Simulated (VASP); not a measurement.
# NaSi11N16 (a cell with a defect) in VASP: a series of runs

The runs below take NaSi11N16 (a cell with a defect) through single point, with PBE.

Everything below comes from runs of VASP 6.6.1. Logs are shortened: lines on timing, memory, paths and dates and some standing lists are left out, and cuts for length are marked.

### 1 The cell of the first run

The cell holds a defect, 28 atoms: a = 7.663 Å, b = 7.663 Å, c = 5.852 Å, α = 90.00°, β = 90.00°, γ = 120.00°.

### 2 Single point, PBE

Contents of INCAR:

```
PREC     = Accurate       # precision mode
ENCUT    = 520            # plane-wave cutoff, eV
EDIFF    = 1E-6           # SCF threshold, eV
ISMEAR   = 0              # smearing method
SIGMA    = 0.01           # smearing width, eV
LREAL    = F              # projectors in reciprocal space
LASPH    = T              # aspherical terms in the spheres
NELM     = 120            # most SCF steps
ALGO     = Normal         # electronic algorithm
ISIF     = 2              # what is computed and relaxed
LWAVE    = F              # write WAVECAR
LCHARG   = F              # write CHGCAR
GGA      = PE             # functional
NELECT   = 134.0        
NBANDS   = 86             # bands
GGA_COMPAT= F
```

Contents of KPOINTS:

```
Automatic mesh
0
Gamma
  1 1 1
  0.25 0.25 0.25
```

Contents of POSCAR:

```
NaSi11N16
1.0
    7.6633883346      0.0000000000      0.0000000000
   -3.8316941673      6.6366889768      0.0000000000
    0.0000000000      0.0000000000      5.8522779955
Si N Na
11 16 1
Direct
    0.2290171433      0.8221115362      0.3733214378
    0.3900969137      0.2284042891      0.1245442162
    0.8172681329      0.5866237610      0.1249475864
    0.1713202845      0.3985049266      0.3661402000
    0.5859377284      0.7615571874      0.3734254839
    0.7572669244      0.1726627112      0.1241128655
    0.2294950174      0.8229508480      0.8721901685
    0.8347717832      0.5976977959      0.6258082395
    0.1731565664      0.4008328757      0.8791508910
    0.5849613191      0.7593810450      0.8737104862
    0.7805134917      0.1770338374      0.6259276027
    0.3285671712      0.6607255246      0.3639251349
    0.6542175263      0.3278710302      0.1298226581
    0.9657820821      0.6772614511      0.3652822024
    0.3063395568      0.9664190302      0.1227978130
    0.6674208404      0.6991981735      0.1243249658
    0.3074541081      0.2927694817      0.3471769789
    0.0132974076      0.3415812003      0.1215031644
    0.7012491740      0.0252833627      0.3741830807
    0.3287197860      0.6623661496      0.8780837274
    0.7216508673      0.3530275944      0.6348840629
    0.9667263191      0.6814885571      0.8851905070
    0.2833663705      0.9324140197      0.6226267192
    0.6688654684      0.6980256419      0.6229755935
    0.3229025297      0.3104344829      0.9030340153
    0.0408021798      0.3194048471      0.6234089989
    0.7007023550      0.0235198958      0.8750443119
    0.4220649427      0.2377154033      0.6240520143
```

Potentials or basis: VASP PAW PBE potentials, release 64 (Si, N, Na_pv).

Run with:

```
> cat potpaw_PBE.64/Si/POTCAR potpaw_PBE.64/N/POTCAR potpaw_PBE.64/Na_pv/POTCAR > POTCAR
> mpirun -np 1 vasp_std > vasp.out
```

OUTCAR:

```text
PREC = Accurate
   ENCUT = 520
   EDIFF = 1E-6
   ISMEAR = 0
   LREAL = F
   LASPH = T
   NELM = 120
   ISIF = 2
   GGA = PE
   NELECT = 134.0

 ion  position               nearest neighbor table
   1  0.229  0.822  0.373-  23 1.63  12 1.75  14 1.75  15 1.75   7 2.92   7 2.93   5 2.99   8 3.01
                             4 3.05   2 3.08   3 3.10
   2  0.390  0.228  0.125-  17 1.63  25 1.63  13 1.77  15 1.78  28 2.93  28 2.94   4 2.95   9 2.96
                             3 3.04   6 3.05   1 3.08   7 3.09
   3  0.817  0.587  0.125-  14 1.72  22 1.73  13 1.74  16 1.75   8 2.92   8 2.93   6 2.97   2 3.04
                             5 3.07  10 3.07   1 3.10   7 3.12
   4  0.171  0.399  0.366-  17 1.61  26 1.74  12 1.75  18 1.78   9 2.85   2 2.95   5 3.00   9 3.00
                            11 3.01   1 3.05   6 3.09
   5  0.586  0.762  0.373-  12 1.72  16 1.74  19 1.75  24 1.76  10 2.92  10 2.93   1 2.99   4 3.00
                             3 3.07   6 3.11   8 3.13  11 3.13
   6  0.757  0.173  0.124-  13 1.73  18 1.73  19 1.77  27 1.77  11 2.92  11 2.94   3 2.97   2 3.05
                             4 3.09   5 3.11   9 3.11  10 3.12
   7  0.229  0.823  0.872-  23 1.63  20 1.74  22 1.75  15 1.75   1 2.92   1 2.93  10 3.00   8 3.00
                             9 3.04   2 3.09   3 3.12
   8  0.835  0.598  0.626-  21 1.63  22 1.76  14 1.76  24 1.78   3 2.92   3 2.93   7 3.00   1 3.01
                            11 3.04  10 3.11   5 3.13
   9  0.173  0.401  0.879-  25 1.62  26 1.74  20 1.75  18 1.78   4 2.85   2 2.96  10 2.97   4 3.00
[... 6 lines left out ...]
  13  0.654  0.328  0.130-   6 1.73   3 1.74   2 1.77
  14  0.966  0.677  0.365-   3 1.72   1 1.75   8 1.76
  15  0.306  0.966  0.123-   7 1.75   1 1.75   2 1.78
  16  0.667  0.699  0.124-   5 1.74   3 1.75  10 1.75
  17  0.307  0.293  0.347-   4 1.61   2 1.63  28 1.99
[... 8 lines left out ...]
  26  0.041  0.319  0.623-  11 1.73   9 1.74   4 1.74
  27  0.701  0.024  0.875-  10 1.76   6 1.77  11 1.78
  28  0.422  0.238  0.624-  17 1.99  25 1.99  21 2.01  23 2.03   2 2.93   2 2.94

  LATTYP: Found a hexagonal cell.
 ALAT       =     7.6633883346
 C/A-ratio  =     0.7636671587

  Lattice vectors:

 A1 = (   7.6633883346,   0.0000000000,   0.0000000000)
 A2 = (  -3.8316941673,   6.6366889768,   0.0000000000)
 A3 = (   0.0000000000,   0.0000000000,   5.8522779955)

Analysis of symmetry for initial positions (statically):
=====================================================================
 Subroutine PRICEL returns:
 Original cell was already a primitive cell.

 Routine SETGRP: Setting up the symmetry group for a
 hexagonal supercell.

 Subroutine GETGRP returns: Found  1 space group operations
 (whereof  1 operations were pure point group operations)
 out of a pool of 24 trial point group operations.

The static configuration has the point symmetry C_1 .

Analysis of symmetry for dynamics (positions and initial velocities):
=====================================================================
 Subroutine PRICEL returns:
 Original cell was already a primitive cell.

 Routine SETGRP: Setting up the symmetry group for a
 hexagonal supercell.

 Subroutine GETGRP returns: Found  1 space group operations
 (whereof  1 operations were pure point group operations)
 out of a pool of 24 trial point group operations.

The dynamic configuration has the point symmetry C_1 .

 Subroutine INISYM returns: Found  1 space group operations
 (whereof  1 operations are pure point group operations),
 and found     1 'primitive' translations

----------------------------------------------------------------------------------------

                                     Primitive cell

  volume of cell :     297.6441

  direct lattice vectors                    reciprocal lattice vectors
     7.663388335  0.000000000  0.000000000     0.130490581  0.075338772  0.000000000
    -3.831694167  6.636688977  0.000000000     0.000000000  0.150677545  0.000000000
     0.000000000  0.000000000  5.852277995     0.000000000  0.000000000  0.170873633

  length of vectors
     7.663388335  7.663388335  5.852277995     0.150677545  0.150677545  0.170873633

  position of ions in fractional coordinates (direct lattice)
     0.229017143  0.822111536  0.373321438
     0.390096914  0.228404289  0.124544216
     0.817268133  0.586623761  0.124947586
     0.171320284  0.398504927  0.366140200
     0.585937728  0.761557187  0.373425484
     0.757266924  0.172662711  0.124112866
[... 20 lines left out ...]
     0.700702355  0.023519896  0.875044312
     0.422064943  0.237715403  0.624052014

  ion indices of the primitive-cell ions
   primitive index   ion index
                 1           1
                 2           2
                 3           3
                 4           4
                 5           5
                 6           6
[... 20 lines left out ...]
                27          27
                28          28

----------------------------------------------------------------------------------------

 KPOINTS: Automatic mesh

Automatic generation of k-mesh.
 Grid dimensions read from file:
 generate k-points for:    1    1    1

 Generating k-lattice:

  Cartesian coordinates                     Fractional coordinates (reciprocal lattice)
     0.130490581  0.075338772  0.000000000     1.000000000 -0.000000000  0.000000000
     0.000000000  0.150677545  0.000000000     0.000000000  1.000000000  0.000000000
     0.000000000  0.000000000  0.170873633     0.000000000  0.000000000  1.000000000

  Length of vectors
     0.150677545  0.150677545  0.170873633

  Shift w.r.t. Gamma in fractional coordinates (k-lattice)
     0.250000000  0.250000000  0.250000000

 Subroutine IBZKPT returns following result:
 ===========================================

 Found      6 irreducible k-points:

 Following reciprocal coordinates:
            Coordinates               Weight
  0.250000  0.250000  0.250000      2.000000
 -0.250000  0.500000  0.250000      2.000000
  0.500000  0.250000  0.250000      2.000000
 -0.250000 -0.250000  0.250000      2.000000
  0.250000  0.500000  0.250000      2.000000
  0.500000 -0.250000  0.250000      2.000000
   k-points           NKPTS =      6   k-points in BZ     NKDIM =      6   number of bands    NBANDS=     86
   number of dos      NEDOS =    301   number of ions     NIONS =     28
   total plane-waves  NPLWV = 172800
   dimension x,y,z NGX =    60 NGY =   60 NGZ =   48
   dimension x,y,z NGXF=   120 NGYF=  120 NGZF=   96
   ions per type =              11  16   1
   NGX,Y,Z   is equivalent  to a cutoff of  13.02, 13.02, 13.64 a.u.
   NGXF,Y,Z  is equivalent  to a cutoff of  26.03, 26.03, 27.27 a.u.
 SYSTEM =  unknown system
   PREC   = accura    normal or accurate (medium, high low for compatibility)
   ISTART =      0    job   : 0-new  1-cont  2-samecut
   ICHARG =      2    charge: 1-file 2-atom 10-const
   ISPIN  =      1    spin polarized calculation?
   LNONCOLLINEAR =      F non collinear calculations
   LSORBIT =      F    spin-orbit coupling
   LASPH  =      T    aspherical Exc in radial PAW
   ENCUT  =  520.0 eV  38.22 Ry    6.18 a.u.  14.25 14.25 10.88*2*pi/ulx,y,z
   NELM   =    120;   NELMIN=  2; NELMDL= -5     # of ELM steps
   EDIFF  = 0.1E-05   stopping-criterion for ELM
   LREAL  =      F    real-space projection
   EDIFFG = 0.1E-04   stopping-criterion for IOM
   NSW    =      0    number of steps for IOM
   IBRION =     -1    ionic relax: 0-MD 1-quasi-New 2-CG
   NFREE  =      0    steps in history (QN), initial steepest desc. (CG)
   ISIF   =      2    stress and relaxation
   ISYM   =      2    0-nonsym 1-usesym 2-fastsym
   POTIM  = 0.5000    time-step for ionic-motion
   TEBEG  =    0.0;   TEEND  =   0.0 temperature during run
   PSTRESS=    0.0 pullay stress
   NELECT =     134.0000    total number of electrons
   NUPDOWN=      -1.0000    fix difference up-down
   EMIN   =  10.00;   EMAX   =-10.00  energy-range for DOS
   EFERMI =   0.00;   METHOD = LEGACY
   ISMEAR =     0;   SIGMA  =   0.01  broadening in eV -4-tet -1-fermi 0-gaus
   EFERMI_NEDOS =   21; number of points for ismear=-14 and -15
   IALGO  =     38    algorithm
   IMIX   =      4    mixing-type and parameters
     AMIX     =   0.40;   BMIX     =  1.00
     AMIX_MAG =   1.60;   BMIX_MAG =  1.00
  volume/ion in A,a.u.               =      10.63        71.74
  Fermi-wavevector in a.u.,A,eV,Ry     =   1.254712  2.371062 21.419678  1.574302
  Thomas-Fermi vector in A             =   2.388504
   LORBIT       =      0    0 simple, 1 ext, 2 COOP (PROOUT), +10 PAW based schemes
   GGA     = PE    functional components
   LHFCALC =     F    Hartree Fock is set to
   AEXX    =    0.0000 exact exchange contribution
   IVDW    =     0    specifies the selected vdW correction
   LEPSILON=     F    determine dielectric tensor
   LRPA    =     F    only Hartree local field effects (RPA)
 non-spin polarized calculation
 Gauss-broadening in eV      SIGMA  =   0.01
  energy-cutoff  :      520.00
  volume of cell :      297.64
 maximum number of plane-waves:      8005
 NGX is ok and might be reduce to    60
   NGX = 29   NGY = 29   NGZ = 21

 number of electron     134.0000001 magnetization

 Free energy of the ion-electron system (eV)
  ---------------------------------------------------
  ext. energy  EPLUGINS =         0.00000000
  ---------------------------------------------------
  free energy    TOTEN  =      -196.72021181 eV

  energy without entropy =     -196.72021181  energy(sigma->0) =     -196.72021181

 E-fermi :   6.9096     XC(G=0): -10.7770

 val. band max:        6.7978765604   @ k =   0.5000  -0.2500   0.2500
 cond. band min:      10.7972701401   @ k =  -0.2500   0.5000   0.2500
 fundamental gap:      3.9993935797
 Fermi energy:         6.9095903505

 k-point     1 :       0.2500    0.2500    0.2500
  band No.  band energies     occupation
      1     -14.0827      2.00000
      2     -14.0510      2.00000
      3     -14.0291      2.00000
      4     -11.6259      2.00000
      5     -11.1489      2.00000
      6     -10.6910      2.00000
[... 481 lines left out ...]
     78      12.5004      0.00000
     79      12.8150      0.00000
 [bands above 79 left out]

------------------------ aborting loop because EDIFF is reached ----------------------------------------

  FORCE on cell =-STRESS in cart. coord.  units (eV):
  Direction    XX          YY          ZZ          XY          YZ          ZX
  --------------------------------------------------------------------------------------
  -------------------------------------------------------------------------------------
  Total       56.9733021     45.8107370     49.5255924     -2.3478373      0.3419116      0.2067409
  in kB      306.6794861    246.5929265    266.5894845    -12.6380869      1.8404635      1.1128579
  external PRESSURE =     273.2872990 kB  Pullay stress =       0.0000000 kB

 VOLUME and BASIS-vectors are now :
 -----------------------------------------------------------------------------
  energy-cutoff  :      520.00
  volume of cell :      297.64
      direct lattice vectors                 reciprocal lattice vectors
     7.663388335  0.000000000  0.000000000     0.130490581  0.075338772  0.000000000
    -3.831694167  6.636688977  0.000000000     0.000000000  0.150677545  0.000000000
     0.000000000  0.000000000  5.852277995     0.000000000  0.000000000  0.170873633

 POSITION                                       TOTAL-FORCE (eV/Angst)
 -----------------------------------------------------------------------------------
     -1.39503      5.45610      2.18478        -0.064222     -0.069690     -0.004272
      2.11429      1.51585      0.72887        -0.068868      0.092948     -0.019763
      4.01528      3.89324      0.73123        -0.018241     -0.059473     -0.006176
     -0.21406      2.64475      2.14275         0.021860      0.007372      0.019249
      1.57221      5.05422      2.18539         0.035884     -0.093065      0.015079
      5.14164      1.14591      0.72634         0.082834      0.122832     -0.029664
[... 20 lines left out ...]
      5.27963      0.15609      5.12100        -0.007601      0.084389      0.019659
      2.32359      1.57764      3.65213         0.008163      0.032015      0.003275
 -----------------------------------------------------------------------------------
    total drift:                                0.000039     -0.000172     -0.000192

  FREE ENERGIE OF THE ION-ELECTRON SYSTEM (eV)
  ---------------------------------------------------
  free  energy   TOTEN  =      -196.7202118127 eV

  energy  without entropy=     -196.7202118127  energy(sigma->0) =     -196.72021181
```

Wall time 8.5 min (1 thread of Intel Xeon 8259CL, shared host); peak memory 0.49 GiB.

Results:

```yaml
Free_energy: -196.7202 eV
Largest_force: 0.193 eV/Å
```

Forces in eV/Å, atoms in the order of the input:
```
Si  -0.064 -0.070 -0.004
Si  -0.069  0.093 -0.020
Si  -0.018 -0.059 -0.006
Si   0.022  0.007  0.019
Si   0.036 -0.093  0.015
Si   0.083  0.123 -0.030
Si  -0.066 -0.044  0.063
Si   0.003 -0.052 -0.015
Si   0.002  0.015 -0.044
Si   0.043 -0.077  0.007
Si   0.058  0.068 -0.014
N   -0.002  0.005  0.047
N    0.089  0.018 -0.028
N    0.093  0.122  0.099
N    0.009 -0.123 -0.027
N   -0.010  0.003  0.025
N   -0.018  0.040 -0.135
N   -0.147 -0.104  0.069
N   -0.026  0.073  0.013
N   -0.063 -0.009  0.080
N    0.026  0.040 -0.104
N    0.054  0.046 -0.135
N    0.028 -0.035 -0.016
N   -0.027  0.022  0.030
N    0.020 -0.034  0.050
N   -0.054 -0.091  0.037
N   -0.008  0.084  0.020
Na   0.008  0.032  0.003
```

Caveat: the k points lie up to 1.07 Å⁻¹ apart; the cell carries a net charge on a neutralising background, which shifts energy and pressure; the cell is charged against a uniform background, so pressure and absolute levels hang on convention.

### 3 Single point, PBE

Contents of INCAR:

```
PREC = Accurate
ENCUT = 520
EDIFF = 1E-6
ISMEAR = 0
SIGMA = 0.01
LREAL = False
LASPH = True
NELM = 120
ALGO = Normal
ISIF = 2
LWAVE = False
LCHARG = False
GGA = PE
NELECT = 132.0
NBANDS = 86
GGA_COMPAT = False
```

KPOINTS is that of step 2.

Contents of POSCAR:

```
NaSi11N16
1.0
    7.6633883346      0.0000000000      0.0000000000
   -3.8316941673      6.6366889768      0.0000000000
    0.0000000000      0.0000000000      5.8522779955
Si N Na
11 16 1
Direct
    0.2334864096      0.8268027662      0.3851054072
    0.4151815745      0.2047166249      0.1262257344
    0.8282139458      0.5889168609      0.1259325456
    0.1642531880      0.4167160510      0.3615256177
    0.5943843898      0.7613497139      0.3737828104
    0.7641155821      0.1665822039      0.1258307082
    0.2339721425      0.8278076237      0.8623990756
    0.8314838257      0.5874988084      0.6271086140
    0.1649027034      0.4173905023      0.8870417233
    0.5939952311      0.7606466077      0.8747165812
    0.7780929838      0.1723860891      0.6268906880
    0.3364039704      0.6682955436      0.3720190585
    0.6647555678      0.3262399103      0.1317627128
    0.9710696491      0.6732404987      0.3726289956
    0.3092949195      0.9550683640      0.1240722469
    0.6687820005      0.6916168579      0.1245573915
    0.2894592787      0.2989474164      0.2656713091
    0.0099520133      0.3602358519      0.1234590342
    0.7136173744      0.0241901160      0.3752798621
    0.3363662991      0.6686857598      0.8705695655
    0.7034722427      0.3390315122      0.6353328562
    0.9720998882      0.6770189555      0.8800173458
    0.2948775649      0.9620451018      0.6233439470
    0.6599901793      0.6813102404      0.6240870777
    0.2956531792      0.3058451949      0.9874026198
    0.0530843860      0.3171949514      0.6242062327
    0.7128734562      0.0232449615      0.8763159424
    0.3933064990      0.2818316647      0.6254256251
```

Potentials or basis: VASP PAW PBE potentials, release 64 (Si, N, Na_pv).

Run with:

```
> cat potpaw_PBE.64/Si/POTCAR potpaw_PBE.64/N/POTCAR potpaw_PBE.64/Na_pv/POTCAR > POTCAR
> mpirun -np 1 vasp_std > vasp.out
```

It took 7.7 min on 1 thread of Intel Xeon 8259CL, shared host; peak memory 0.49 GiB.

It converged, with:

| Property | Result |
| --- | --- |
| Free energy | -210.2574 eV |
| Largest force | 0.219 eV/Å |

Forces in eV/Å, atoms in the order of the input:
```
Si  -0.087 -0.096 -0.014
Si  -0.087  0.031 -0.017
Si   0.003 -0.050  0.024
Si   0.025  0.007  0.003
Si   0.019 -0.097  0.012
Si   0.080  0.123 -0.044
Si  -0.051 -0.067  0.049
Si   0.022  0.011 -0.051
Si   0.083 -0.030 -0.043
Si   0.018 -0.089  0.022
Si   0.083  0.038 -0.040
N   -0.011  0.001  0.066
N    0.129  0.059 -0.051
N    0.098  0.117  0.073
N   -0.002 -0.083 -0.021
N   -0.011  0.015  0.034
N   -0.013  0.073 -0.006
N   -0.160 -0.138  0.058
N   -0.042  0.073  0.032
N   -0.047  0.013  0.088
N   -0.008 -0.005 -0.125
N    0.059  0.035 -0.119
N    0.037 -0.023  0.012
N   -0.025  0.040  0.048
N   -0.039 -0.021 -0.114
N   -0.040 -0.055  0.084
N   -0.005  0.081  0.036
Na  -0.029  0.036  0.005
```

Levels at points of the mesh, in eV from the Fermi level:
```
           k point  band 64  band 65  band 66  band 67  band 68  band 69
(0.25, 0.25, 0.25)    -0.47    -0.20    -0.07     3.25     4.76     4.85
```

Caveat: the k points lie up to 1.07 Å⁻¹ apart; the cell carries a net charge on a neutralising background, which shifts energy and pressure; the cell is charged against a uniform background, so pressure and absolute levels hang on convention.
